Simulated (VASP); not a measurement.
# YSe (Fm-3m) in VASP: single point with PBEsol

Aim: the single point of YSe with PBEsol.

All numbers are computed with VASP 6.6.1; they aren't measurements. Logs are shortened: lines on timing, memory, paths and dates and some standing lists are left out, and cuts for length are marked.

**1. The cell of the first run**

It takes space group Fm-3m (No. 225, cubic). Conventional cell: a = 5.815 Å, b = 5.815 Å, c = 5.815 Å, α = 90.00°, β = 90.00°, γ = 90.00°. Y (site symmetry m-3m) has 6 Se at 2.91 Å within 3.8 Å. Within 3.8 Å of Se (site symmetry m-3m) lie 6 Y at 2.91 Å.

**2. Single point, PBEsol**

The input, INCAR:

```
SYSTEM = YSe
ALGO = Normal ; EDIFF = 1E-6
ENCUT = 500 ; GGA = PS
GGA_COMPAT = .FALSE. ; ISIF = 2
ISMEAR = 0 ; LASPH = .TRUE.
LCHARG = .TRUE. ; LELF = .TRUE.
LREAL = .FALSE. ; LVHAR = .TRUE.
LWAVE = .FALSE. ; NBANDS = 16
NELM = 120 ; PREC = Accurate
SIGMA = 0.02
```

The input, KPOINTS:

```
k-points
0
G
  12 12 12
  0 0 0
```

The input, POSCAR:

```
YSe
1.0
    0.0000000000      2.9074259631      2.9074259631
    2.9074259631      0.0000000000      2.9074259631
    2.9074259631      2.9074259631      0.0000000000
Y Se
1 1
Direct
    0.5000000000      0.5000000000      0.5000000000
    0.0000000000      0.0000000000      0.0000000000
```

Potentials or basis: VASP PAW PBE potentials, release 64 (Y_sv, Se).

The run is started by

```bash
cat potpaw_PBE.64/Y_sv/POTCAR potpaw_PBE.64/Se/POTCAR > POTCAR
mpirun -np 1 vasp_std > vasp.out
```

OUTCAR:

```text
SYSTEM = YSe
   EDIFF = 1E-6
   ENCUT = 500
   GGA = PS
   ISIF = 2
   ISMEAR = 0
   LASPH = .TRUE.
   LREAL = .FALSE.
   NELM = 120
   PREC = Accurate

 ion  position               nearest neighbor table
   1  0.500  0.500  0.500-   2 2.91   2 2.91   2 2.91   2 2.91   2 2.91   2 2.91
   2  0.000  0.000  0.000-   1 2.91   1 2.91   1 2.91   1 2.91   1 2.91   1 2.91

  LATTYP: Found a face centered cubic cell.
 ALAT       =     5.8148519262

  Lattice vectors:

 A1 = (   0.0000000000,   2.9074259631,   2.9074259631)
 A2 = (   2.9074259631,   0.0000000000,   2.9074259631)
 A3 = (   2.9074259631,   2.9074259631,   0.0000000000)

Analysis of symmetry for initial positions (statically):
=====================================================================
 Subroutine PRICEL returns:
 Original cell was already a primitive cell.

 Routine SETGRP: Setting up the symmetry group for a
 face centered cubic supercell.

 Subroutine GETGRP returns: Found 48 space group operations
 (whereof 48 operations were pure point group operations)
 out of a pool of 48 trial point group operations.

The static configuration has the point symmetry O_h .

Analysis of symmetry for dynamics (positions and initial velocities):
=====================================================================
 Subroutine PRICEL returns:
 Original cell was already a primitive cell.

 Routine SETGRP: Setting up the symmetry group for a
 face centered cubic supercell.

 Subroutine GETGRP returns: Found 48 space group operations
 (whereof 48 operations were pure point group operations)
 out of a pool of 48 trial point group operations.

The dynamic configuration has the point symmetry O_h .

 Subroutine INISYM returns: Found 48 space group operations
 (whereof 48 operations are pure point group operations),
 and found     1 'primitive' translations

----------------------------------------------------------------------------------------

                                     Primitive cell

  volume of cell :      49.1537

  direct lattice vectors                    reciprocal lattice vectors
     0.000000000  2.907425963  2.907425963    -0.171973425  0.171973425  0.171973425
     2.907425963  0.000000000  2.907425963     0.171973425 -0.171973425  0.171973425
     2.907425963  2.907425963  0.000000000     0.171973425  0.171973425 -0.171973425

  length of vectors
     4.111721229  4.111721229  4.111721229     0.297866709  0.297866709  0.297866709

  position of ions in fractional coordinates (direct lattice)
     0.500000000  0.500000000  0.500000000
     0.000000000  0.000000000  0.000000000

  ion indices of the primitive-cell ions
   primitive index   ion index
                 1           1
                 2           2

----------------------------------------------------------------------------------------

 KPOINTS: k-points

Automatic generation of k-mesh.
 Grid dimensions read from file:
 generate k-points for:   12   12   12

 Generating k-lattice:

  Cartesian coordinates                     Fractional coordinates (reciprocal lattice)
    -0.014331119  0.014331119  0.014331119     0.083333333  0.000000000  0.000000000
     0.014331119 -0.014331119  0.014331119     0.000000000  0.083333333  0.000000000
     0.014331119  0.014331119 -0.014331119     0.000000000  0.000000000  0.083333333

  Length of vectors
     0.024822226  0.024822226  0.024822226

  Shift w.r.t. Gamma in fractional coordinates (k-lattice)
     0.000000000  0.000000000  0.000000000

 Subroutine IBZKPT returns following result:
 ===========================================

 Found     72 irreducible k-points:

 Following reciprocal coordinates:
            Coordinates               Weight
  0.000000  0.000000  0.000000      1.000000
  0.083333  0.000000  0.000000      8.000000
  0.166667  0.000000  0.000000      8.000000
  0.250000  0.000000  0.000000      8.000000
  0.333333  0.000000  0.000000      8.000000
  0.416667  0.000000  0.000000      8.000000
[... 16 lines left out ...]
  0.500000  0.166667  0.000000     24.000000
 -0.416667  0.166667  0.000000     24.000000
 [... further k-points ...]
   k-points           NKPTS =     72   k-points in BZ     NKDIM =     72   number of bands    NBANDS=     16
   number of dos      NEDOS =    301   number of ions     NIONS =      2
   total plane-waves  NPLWV =  27000
   dimension x,y,z NGX =    30 NGY =   30 NGZ =   30
   dimension x,y,z NGXF=    60 NGYF=   60 NGZF=   60
   ions per type =               1   1
   NGX,Y,Z   is equivalent  to a cutoff of  12.13, 12.13, 12.13 a.u.
   NGXF,Y,Z  is equivalent  to a cutoff of  24.26, 24.26, 24.26 a.u.
 SYSTEM =  YSe
   PREC   = accura    normal or accurate (medium, high low for compatibility)
   ISTART =      0    job   : 0-new  1-cont  2-samecut
   ICHARG =      2    charge: 1-file 2-atom 10-const
   ISPIN  =      1    spin polarized calculation?
   LNONCOLLINEAR =      F non collinear calculations
   LSORBIT =      F    spin-orbit coupling
   LASPH  =      T    aspherical Exc in radial PAW
   ENCUT  =  500.0 eV  36.75 Ry    6.06 a.u.   7.50  7.50  7.50*2*pi/ulx,y,z
   NELM   =    120;   NELMIN=  2; NELMDL= -5     # of ELM steps
   EDIFF  = 0.1E-05   stopping-criterion for ELM
   LREAL  =      F    real-space projection
   EDIFFG = 0.1E-04   stopping-criterion for IOM
   NSW    =      0    number of steps for IOM
   IBRION =     -1    ionic relax: 0-MD 1-quasi-New 2-CG
   NFREE  =      0    steps in history (QN), initial steepest desc. (CG)
   ISIF   =      2    stress and relaxation
   ISYM   =      2    0-nonsym 1-usesym 2-fastsym
   POTIM  = 0.5000    time-step for ionic-motion
   TEBEG  =    0.0;   TEEND  =   0.0 temperature during run
   PSTRESS=    0.0 pullay stress
   NELECT =      17.0000    total number of electrons
   NUPDOWN=      -1.0000    fix difference up-down
   EMIN   =  10.00;   EMAX   =-10.00  energy-range for DOS
   EFERMI =   0.00;   METHOD = LEGACY
   ISMEAR =     0;   SIGMA  =   0.02  broadening in eV -4-tet -1-fermi 0-gaus
   EFERMI_NEDOS =   21; number of points for ismear=-14 and -15
   IALGO  =     38    algorithm
   IMIX   =      4    mixing-type and parameters
     AMIX     =   0.40;   BMIX     =  1.00
     AMIX_MAG =   1.60;   BMIX_MAG =  1.00
  volume/ion in A,a.u.               =      24.58       165.85
  Fermi-wavevector in a.u.,A,eV,Ry     =   1.149139  2.171557 17.966764  1.320520
  Thomas-Fermi vector in A             =   2.285810
   LORBIT       =      0    0 simple, 1 ext, 2 COOP (PROOUT), +10 PAW based schemes
   GGA     = PS    functional components
   LHFCALC =     F    Hartree Fock is set to
   AEXX    =    0.0000 exact exchange contribution
   IVDW    =     0    specifies the selected vdW correction
   LEPSILON=     F    determine dielectric tensor
   LRPA    =     F    only Hartree local field effects (RPA)
 non-spin polarized calculation
 Gauss-broadening in eV      SIGMA  =   0.02
  energy-cutoff  :      500.00
  volume of cell :       49.15
 maximum number of plane-waves:      1283
 NGX is ok and might be reduce to    30
   NGX = 15   NGY = 15   NGZ = 15

 number of electron      16.9999998 magnetization

 Free energy of the ion-electron system (eV)
  ---------------------------------------------------
  ext. energy  EPLUGINS =         0.00000000
  ---------------------------------------------------
  free energy    TOTEN  =       -14.34220932 eV

  energy without entropy =      -14.34205523  energy(sigma->0) =      -14.34213228

 E-fermi :   5.5826     XC(G=0): -10.1714

 val. band max:        5.5772705702   @ k =  -0.0833   0.0833   0.0000
 cond. band min:       5.6889672297   @ k =   0.3333   0.0833   0.0000
 fundamental gap:      0.1116966594
 Fermi energy:         5.5826200032

 k-point     1 :       0.0000    0.0000    0.0000
  band No.  band energies     occupation
      1     -38.0902      2.00000
      2     -18.0681      2.00000
      3     -18.0681      2.00000
      4     -18.0681      2.00000
      5      -9.4222      2.00000
      6       2.5864      2.00000
[... 8 lines left out ...]
     15      11.6813      0.00000
     16      17.2066      0.00000

 k-point     2 :       0.0833    0.0000    0.0000
  band No.  band energies     occupation
      1     -38.0893      2.00000
      2     -18.0849      2.00000
      3     -18.0692      2.00000
      4     -18.0692      2.00000
      5      -9.3643      2.00000
      6       2.1244      2.00000
[... 8 lines left out ...]
     15      11.9501      0.00000
     16      16.2481      0.00000

 k-point     3 :       0.1667    0.0000    0.0000
  band No.  band energies     occupation
      1     -38.0869      2.00000
      2     -18.1301      2.00000
      3     -18.0721      2.00000
      4     -18.0721      2.00000
      5      -9.2027      2.00000
      6       1.2177      2.00000
[... 8 lines left out ...]
     15      12.5630      0.00000
     16      15.0065      0.00000

 k-point     4 :       0.2500    0.0000    0.0000
  band No.  band energies     occupation
      1     -38.0837      2.00000
      2     -18.1906      2.00000
      3     -18.0760      2.00000
      4     -18.0760      2.00000
      5      -8.9725      2.00000
      6       0.3066      2.00000
[... 8 lines left out ...]
     15      12.6178      0.00000
     16      14.2170      0.00000
[... 324 lines left out ...]
 k-point    22 :       0.4167    0.1667    0.0000
  band No.  band energies     occupation
      1     -38.0778      2.00000
      2     -18.2493      2.00000
      3     -18.1042      2.00000
      4     -18.0995      2.00000
      5      -8.6848      2.00000
      6      -0.4483      2.00000
[... 8 lines left out ...]
     15      11.5224      0.00000
     16      12.8062      0.00000

 k-point    23 :       0.5000    0.1667    0.0000
  band No.  band energies     occupation
      1     -38.0761      2.00000
      2     -18.2748      2.00000
      3     -18.1139      2.00000
      4     -18.0973      2.00000
      5      -8.5663      2.00000
      6      -0.6912      2.00000
[... 8 lines left out ...]
     15      11.2874      0.00000
     16      12.5616      0.00000

 k-point    24 :      -0.4167    0.1667    0.0000
  band No.  band energies     occupation
      1     -38.0759      2.00000
      2     -18.2781      2.00000
      3     -18.1213      2.00000
      4     -18.0916      2.00000
      5      -8.5364      2.00000
      6      -0.7604      2.00000
[... 8 lines left out ...]
     15      12.0069      0.00000
     16      12.4778      0.00000

 [... further k-points ...]

------------------------ aborting loop because EDIFF is reached ----------------------------------------

  FORCE on cell =-STRESS in cart. coord.  units (eV):
  Direction    XX          YY          ZZ          XY          YZ          ZX
  --------------------------------------------------------------------------------------
  -------------------------------------------------------------------------------------
  Total       -1.5023143     -1.5023143     -1.5023143      0.0000000      0.0000000     -0.0000000
  in kB      -48.9683425    -48.9683425    -48.9683425      0.0000000      0.0000000     -0.0000000
  external PRESSURE =     -48.9683425 kB  Pullay stress =       0.0000000 kB

 VOLUME and BASIS-vectors are now :
 -----------------------------------------------------------------------------
  energy-cutoff  :      500.00
  volume of cell :       49.15
      direct lattice vectors                 reciprocal lattice vectors
     0.000000000  2.907425963  2.907425963    -0.171973425  0.171973425  0.171973425
     2.907425963  0.000000000  2.907425963     0.171973425 -0.171973425  0.171973425
     2.907425963  2.907425963  0.000000000     0.171973425  0.171973425 -0.171973425

 POSITION                                       TOTAL-FORCE (eV/Angst)
 -----------------------------------------------------------------------------------
      2.90743      2.90743      2.90743        -0.000000     -0.000000      0.000000
      0.00000      0.00000      0.00000         0.000000      0.000000      0.000000
 -----------------------------------------------------------------------------------
    total drift:                                0.000000     -0.000000      0.000000

  FREE ENERGIE OF THE ION-ELECTRON SYSTEM (eV)
  ---------------------------------------------------
  free  energy   TOTEN  =       -14.3422093226 eV

  energy  without entropy=      -14.3420552330  energy(sigma->0) =      -14.34213228
```

Run time: 48 s. Hardware: 1 thread of Intel Xeon (Emerald Rapids), shared host; peak memory 0.22 GiB.

Results:

```yaml
Free_energy: -14.3422 eV
Pressure: -4.9 GPa
Band_gap_on_the_k_mesh: zero (an odd number of electrons rules out a gap without spin polarisation)
```

Levels at points of the mesh, in eV from the Fermi level:
| k point | band 6 | band 7 | band 8 | band 9 | band 10 | band 11 | band 12 | band 13 |
| --- | --- | --- | --- | --- | --- | --- | --- | --- |
| (0.00, 0.00, 0.00) | -3.00 | -3.00 | -3.00 | -0.18 | -0.18 | -0.18 | 0.40 | 0.55 |
| (0.50, 0.00, 0.00) | -6.70 | -4.74 | -4.74 | 1.61 | 2.18 | 2.18 | 2.23 | 5.43 |
| (0.50, 0.50, 0.00) | -5.39 | -3.85 | -3.85 | -2.03 | 1.59 | 2.18 | 3.01 | 3.01 |

Caveat: the cell stands under tension; the PAW data sets were made with another functional, which shifts forces and pressure a little; an odd number of electrons without spin polarisation forces a metal; a magnetic or distorted state may lie lower.

The gap in the log of VASP goes by the Fermi energy; the results here count the filled bands.